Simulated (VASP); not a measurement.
# CuSe (P4/nmm) in VASP: a series of runs, part 2 of 2

VASP 6.6.1.

### 3 Single point, PBEsol

INCAR reads:

```
PREC = Accurate
ENCUT = 520
EDIFF = 1E-7
ISMEAR = -1
SIGMA = 0.1
LREAL = F
LASPH = T
NELM = 100
ALGO = Normal
ISIF = 2
LWAVE = F
LCHARG = F
GGA = PS
NBANDS = 25
```

KPOINTS reads:

```
regular mesh
0
Gamma
  3 3 2
```

POSCAR reads:

```
CuSe
1.0
    3.7745800000      0.0000000000      0.0000000000
    0.0000000000      3.7745800000      0.0000000000
    0.0000000000      0.0000000000      5.4383430000
Cu Se
2 2
Direct
    0.0000000000      0.0000000000      0.0000000000
    0.5000000000      0.5000000000      0.0000000000
    0.5000000000      0.0000000000      0.7229960000
    0.0000000000      0.5000000000      0.2770040000
```

Potentials or basis: VASP PAW PBE potentials, release 64 (Cu, Se).

Run with:

```sh
> cat potpaw_PBE.64/Cu/POTCAR potpaw_PBE.64/Se/POTCAR > POTCAR
> mpirun -np 1 vasp_std > vasp.out
```

OUTCAR:

```text
PREC = Accurate
   ENCUT = 520
   EDIFF = 1E-7
   ISMEAR = -1
   LREAL = F
   LASPH = T
   NELM = 100
   ISIF = 2
   GGA = PS

 ion  position               nearest neighbor table
   1  0.000  0.000  0.000-   3 2.41   4 2.41   4 2.41   3 2.41   2 2.67   2 2.67   2 2.67   2 2.67

   2  0.500  0.500  0.000-   3 2.41   4 2.41   3 2.41   4 2.41   1 2.67   1 2.67   1 2.67   1 2.67

   3  0.500  0.000  0.723-   1 2.41   2 2.41   2 2.41   1 2.41
   4  0.000  0.500  0.277-   1 2.41   2 2.41   1 2.41   2 2.41

  LATTYP: Found a simple tetragonal cell.
 ALAT       =     3.7745800000
 C/A-ratio  =     1.4407809611

  Lattice vectors:

 A1 = (   3.7745800000,   0.0000000000,   0.0000000000)
 A2 = (   0.0000000000,   3.7745800000,   0.0000000000)
 A3 = (   0.0000000000,   0.0000000000,   5.4383430000)

Analysis of symmetry for initial positions (statically):
=====================================================================
 Subroutine PRICEL returns:
 Original cell was already a primitive cell.
[... 153 lines left out ...]
  free energy    TOTEN  =       -16.64307057 eV

  energy without entropy =      -16.52224864  energy(sigma->0) =      -16.58265961

 E-fermi :   3.8712     XC(G=0): -10.2762

 val. band max:        3.8660609266   @ k =   0.3333   0.0000   0.5000
 cond. band min:       4.1332433142   @ k =   0.0000   0.0000   0.0000
 fundamental gap:      0.2671823876
 Fermi energy:         3.8711675596

 k-point     1 :       0.0000    0.0000    0.0000
  band No.  band energies     occupation
      1     -10.1608      2.00000
      2      -8.7660      2.00000
      3      -1.9196      2.00000
      4      -0.2303      2.00000
      5      -0.1922      2.00000
      6      -0.1922      2.00000
[... 157 lines left out ...]
     24      12.7759      0.00000
     25      13.6291      0.00000

------------------------ aborting loop because EDIFF is reached ----------------------------------------

  FORCE on cell =-STRESS in cart. coord.  units (eV):
  Direction    XX          YY          ZZ          XY          YZ          ZX
  --------------------------------------------------------------------------------------
  -------------------------------------------------------------------------------------
  Total       -0.7642896     -0.7642896     -0.3606187      0.0000000      0.0000000      0.0000000
  in kB      -15.8039145    -15.8039145     -7.4568431      0.0000000      0.0000000      0.0000000
  external PRESSURE =     -13.0215574 kB  Pullay stress =       0.0000000 kB

 VOLUME and BASIS-vectors are now :
 -----------------------------------------------------------------------------
  energy-cutoff  :      520.00
  volume of cell :       77.48
      direct lattice vectors                 reciprocal lattice vectors
     3.774580000  0.000000000  0.000000000     0.264930138  0.000000000  0.000000000
     0.000000000  3.774580000  0.000000000     0.000000000  0.264930138  0.000000000
     0.000000000  0.000000000  5.438343000     0.000000000  0.000000000  0.183879538

 POSITION                                       TOTAL-FORCE (eV/Angst)
 -----------------------------------------------------------------------------------
      0.00000      0.00000      0.00000         0.000000      0.000000      0.000000
      1.88729      1.88729      0.00000         0.000000     -0.000000      0.000000
      1.88729      0.00000      3.93190        -0.000000     -0.000000      0.284296
      0.00000      1.88729      1.50644         0.000000      0.000000     -0.284296
 -----------------------------------------------------------------------------------
    total drift:                                0.000000      0.000000     -0.000000

  FREE ENERGIE OF THE ION-ELECTRON SYSTEM (eV)
  ---------------------------------------------------
  free  energy   TOTEN  =       -16.6430705749 eV

  energy  without entropy=      -16.5222486383  energy(sigma->0) =      -16.58265961
```

OSZICAR:

```text
N       E                     dE             d eps       ncg     rms          rms(c)
DAV:   1     0.261172036539E+03    0.26117E+03   -0.15150E+04   300   0.167E+03
DAV:   2     0.658407231130E+01   -0.25459E+03   -0.24192E+03   301   0.330E+02
DAV:   3    -0.183996908237E+02   -0.24984E+02   -0.23805E+02   381   0.122E+02
DAV:   4    -0.195404663287E+02   -0.11408E+01   -0.11345E+01   368   0.254E+01
DAV:   5    -0.195770690678E+02   -0.36603E-01   -0.36576E-01   383   0.431E+00    0.151E+01
DAV:   6    -0.205402284013E+02   -0.96316E+00   -0.38130E+01   372   0.168E+02    0.121E+01
DAV:   7    -0.166627152222E+02    0.38775E+01   -0.10780E+01   365   0.890E+01    0.264E+00
DAV:   8    -0.167389922834E+02   -0.76277E-01   -0.17899E+00   495   0.305E+01    0.259E+00
DAV:   9    -0.166426549012E+02    0.96337E-01   -0.43479E-01   422   0.164E+01    0.554E-01
DAV:  10    -0.166477841502E+02   -0.51292E-02   -0.27904E-02   463   0.256E+00    0.549E-01
DAV:  11    -0.166428911044E+02    0.48930E-02   -0.89614E-03   398   0.325E+00    0.111E-01
DAV:  12    -0.166430844628E+02   -0.19336E-03   -0.27012E-03   406   0.291E-01    0.423E-02
DAV:  13    -0.166430754600E+02    0.90027E-05   -0.57450E-05   452   0.110E-01    0.241E-02
DAV:  14    -0.166430703618E+02    0.50983E-05   -0.15885E-05   503   0.102E-01    0.601E-03
DAV:  15    -0.166430706518E+02   -0.29000E-06   -0.49716E-06   406   0.151E-02    0.328E-03
DAV:  16    -0.166430705749E+02    0.76868E-07   -0.14907E-07   286   0.384E-03
   1 F= -.16643071E+02 E0= -.16582660E+02  d E =-.120822E+00
```

stdout:

```text
POSCAR found type information on POSCAR CuSe
 POSCAR found :  2 types and       4 ions
 scaLAPACK will be used
 -----------------------------------------------------------------------------
|                                                                             |
|                                                                             |
|     You enforced a specific xc type in the INCAR file but a different       |
|     I HOPE YOU KNOW WHAT YOU ARE DOING!                                     |
|                                                                             |
 -----------------------------------------------------------------------------

 LDA part: xc-table for (Slater+PW92), standard interpolation
 POSCAR, INCAR and KPOINTS ok, starting setup
 FFT: planning ... GRIDC
 FFT: planning ... GRID_SOFT
 FFT: planning ... GRID
 WAVECAR not read
 entering main loop
```

Run time: 13 s. Hardware: 1 thread of Intel Xeon Platinum 8375C at 2.90GHz (Ice Lake), shared host; peak memory 0.17 GiB.

What came out:

- Free energy: -16.6431 eV
- Pressure: -1.3 GPa
- Largest force: 0.284 eV/Å
- Band gap on the k mesh: none (metal or under the smearing width)

Forces in eV/Å, atoms in the order of the input:
```
Cu   0.000  0.000  0.000
Cu   0.000  0.000  0.000
Se   0.000  0.000  0.284
Se   0.000  0.000 -0.284
```

Stress tensor (GPa, compression positive):
```
-1.58  0.00  0.00
 0.00 -1.58  0.00
 0.00  0.00 -0.75
```

Caveat: the k mesh is coarse (spacing up to 0.58 Å⁻¹), so the values aren't converged; the PAW data sets were made with another functional, which shifts forces and pressure a little; the run has no spin polarisation. With open d or f shells a metallic result of PBEsol can be an artefact of self-interaction; +U or a hybrid may open a gap.

### 4 Single point, PBEsol

INCAR reads:

```
SYSTEM = CuSe
  PREC = Accurate
  ENCUT = 520
  EDIFF = 1E-6
  ISMEAR = -1
  SIGMA = 0.1
  LREAL = .FALSE.
  LASPH = .TRUE.
  NELM = 100
  ALGO = Normal
  ISIF = 2
  LWAVE = .FALSE.
  LCHARG = .FALSE.
  GGA = PS
  NBANDS = 25
```

KPOINTS reads:

```
regular mesh
0
G
  5 5 3
  0 0 0
```

POSCAR is that of step 3.

Run with:

```sh
> cat potpaw_PBE.64/Cu/POTCAR potpaw_PBE.64/Se/POTCAR > POTCAR
> mpirun -np 1 vasp_std > vasp.out
```

Wall time 20 s (1 thread of Intel Xeon Platinum 8375C at 2.90GHz (Ice Lake), shared host); peak memory 0.18 GiB.

It converged, with:

| Item | Value |
| --- | --- |
| Free energy | -16.6976 eV |
| Pressure | -1.7 GPa |
| Largest force | 0.031 eV/Å |
| Band gap on the k mesh | none (metal or under the smearing width) |

Forces on the atoms (eV/Å):
```
Cu   0.000  0.000  0.000
Cu   0.000  0.000  0.000
Se   0.000  0.000 -0.031
Se   0.000  0.000  0.031
```

Stress tensor (GPa, compression positive):
```
-1.95  0.00  0.00
 0.00 -1.95  0.00
 0.00  0.00 -1.17
```

Levels at points of the mesh, in eV from the Fermi level:
| k point | band 14 | band 15 | band 16 | band 17 | band 18 | band 19 | band 20 | band 21 |
| --- | --- | --- | --- | --- | --- | --- | --- | --- |
| (0.00, 0.00, 0.00) | -1.54 | -1.54 | 0.29 | 1.19 | 1.19 | 2.67 | 4.21 | 4.39 |

Caveat: the k mesh is coarse (spacing up to 0.39 Å⁻¹), so the values aren't converged; the PAW data sets were made with another functional, which shifts forces and pressure a little; the run has no spin polarisation. With open d or f shells a metallic result of PBEsol can be an artefact of self-interaction; +U or a hybrid may open a gap.

### 5 Single point, PBEsol

INCAR reads:

```
PREC = Accurate ; ENCUT = 520
EDIFF = 1E-6 ; ISMEAR = -1
SIGMA = 0.1 ; LREAL = F
LASPH = T ; NELM = 60
ALGO = Normal ; ISIF = 2
LWAVE = F ; LCHARG = T
GGA = PS ; LELF = T
LVHAR = T ; NBANDS = 25
```

KPOINTS reads:

```
regular mesh
0
Gamma
  6 6 4
```

POSCAR is that of step 4.

Potentials or basis: VASP PAW PBE potentials, release 64 (Cu, Se).

Run with:

```sh
> cat potpaw_PBE.64/Cu/POTCAR potpaw_PBE.64/Se/POTCAR > POTCAR
> mpirun -np 1 vasp_std > vasp.out
```

OUTCAR:

```text
PREC = Accurate
   ENCUT = 520
   EDIFF = 1E-6
   ISMEAR = -1
   LREAL = F
   LASPH = T
   NELM = 60
   ISIF = 2
   GGA = PS

 ion  position               nearest neighbor table
   1  0.000  0.000  0.000-   3 2.41   4 2.41   4 2.41   3 2.41   2 2.67   2 2.67   2 2.67   2 2.67

   2  0.500  0.500  0.000-   3 2.41   4 2.41   3 2.41   4 2.41   1 2.67   1 2.67   1 2.67   1 2.67

   3  0.500  0.000  0.723-   1 2.41   2 2.41   2 2.41   1 2.41
   4  0.000  0.500  0.277-   1 2.41   2 2.41   1 2.41   2 2.41

  LATTYP: Found a simple tetragonal cell.
 ALAT       =     3.7745800000
 C/A-ratio  =     1.4407809611

  Lattice vectors:

 A1 = (   3.7745800000,   0.0000000000,   0.0000000000)
 A2 = (   0.0000000000,   3.7745800000,   0.0000000000)
 A3 = (   0.0000000000,   0.0000000000,   5.4383430000)

Analysis of symmetry for initial positions (statically):
=====================================================================
 Subroutine PRICEL returns:
 Original cell was already a primitive cell.

 Routine SETGRP: Setting up the symmetry group for a
 simple tetragonal supercell.

 Subroutine GETGRP returns: Found 16 space group operations
[... 166 lines left out ...]
  ---------------------------------------------------
  free energy    TOTEN  =       -16.68375267 eV

  energy without entropy =      -16.57801947  energy(sigma->0) =      -16.63088607

 E-fermi :   3.8306     XC(G=0): -10.2843

 val. band max:        3.7735545476   @ k =   0.1667   0.1667   0.2500
 cond. band min:       3.8327944633   @ k =   0.3333   0.1667   0.0000
 fundamental gap:      0.0592399158
 Fermi energy:         3.8305678232

 k-point     1 :       0.0000    0.0000    0.0000
  band No.  band energies     occupation
      1     -10.1789      2.00000
      2      -8.7842      2.00000
      3      -1.9521      2.00000
      4      -0.2830      2.00000
      5      -0.2240      2.00000
      6      -0.2240      2.00000
[... 661 lines left out ...]
     24      11.1675      0.00000
     25      13.7348      0.00000

 [... further k-points ...]
[... 5 lines left out ...]
  --------------------------------------------------------------------------------------
  -------------------------------------------------------------------------------------
  Total       -0.9439971     -0.9439971     -0.5409796      0.0000000      0.0000000      0.0000000
  in kB      -19.5198897    -19.5198897    -11.1863294      0.0000000      0.0000000      0.0000000
  external PRESSURE =     -16.7420363 kB  Pullay stress =       0.0000000 kB

 VOLUME and BASIS-vectors are now :
 -----------------------------------------------------------------------------
  energy-cutoff  :      520.00
  volume of cell :       77.48
      direct lattice vectors                 reciprocal lattice vectors
     3.774580000  0.000000000  0.000000000     0.264930138  0.000000000  0.000000000
     0.000000000  3.774580000  0.000000000     0.000000000  0.264930138  0.000000000
     0.000000000  0.000000000  5.438343000     0.000000000  0.000000000  0.183879538

 POSITION                                       TOTAL-FORCE (eV/Angst)
 -----------------------------------------------------------------------------------
      0.00000      0.00000      0.00000         0.000000     -0.000000      0.000000
      1.88729      1.88729      0.00000        -0.000000      0.000000      0.000000
      1.88729      0.00000      3.93190         0.000000      0.000000     -0.006441
      0.00000      1.88729      1.50644         0.000000     -0.000000      0.006441
 -----------------------------------------------------------------------------------
    total drift:                                0.000000      0.000000     -0.000000

  FREE ENERGIE OF THE ION-ELECTRON SYSTEM (eV)
  ---------------------------------------------------
  free  energy   TOTEN  =       -16.6837526715 eV

  energy  without entropy=      -16.5780194680  energy(sigma->0) =      -16.63088607
```

stdout:

```text
POSCAR found type information on POSCAR CuSe
 POSCAR found :  2 types and       4 ions
 scaLAPACK will be used
 -----------------------------------------------------------------------------
|                                                                             |
|                                                                             |
|     You enforced a specific xc type in the INCAR file but a different       |
|     I HOPE YOU KNOW WHAT YOU ARE DOING!                                     |
|                                                                             |
 -----------------------------------------------------------------------------

 LDA part: xc-table for (Slater+PW92), standard interpolation
 POSCAR, INCAR and KPOINTS ok, starting setup
 FFT: planning ... GRIDC
 FFT: planning ... GRID_SOFT
 FFT: planning ... GRID
 WAVECAR not read
 entering main loop
```

Wall time 42 s (1 thread of Intel Xeon Platinum 8375C at 2.90GHz (Ice Lake), shared host); peak memory 0.2 GiB.

Results:

| Property | Result |
| --- | --- |
| Free energy | -16.6838 eV |
| Pressure | -1.7 GPa |
| Largest force | 0.006 eV/Å |
| Band gap on the k mesh | none (metal or under the smearing width) |

Forces in eV/Å, atoms in the order of the input:
```
Cu   0.000  0.000  0.000
Cu   0.000  0.000  0.000
Se   0.000  0.000 -0.006
Se   0.000  0.000  0.006
```

Caveat: the PAW data sets were made with another functional, which shifts forces and pressure a little; the run has no spin polarisation.

### 6 Summary

```csv
k mesh,mesh quality,gap on the mesh (eV),pressure (GPa),largest force (eV/Å)
2 × 2 × 2,coarse,none,0.6,0.09
3 × 3 × 2,coarse,none,-1.3,0.28
5 × 5 × 3,coarse,none,-1.7,0.03
6 × 6 × 4,not flagged,none,-1.7,0.01
```

Alike in all rows: task single point; level PBEsol; potentials or basis VASP PAW PBE potentials, release 64 (Cu, Se); no spin polarisation; cell as given; cutoff (eV) 520; smearing fermi-dirac 0.1 eV.

Caveats: some runs use coarse meshes; the PAW data sets were made with another functional, which shifts forces and pressure a little; the run has no spin polarisation.

Total energies depend on the potentials used, so only differences within one code and one set of settings carry meaning.
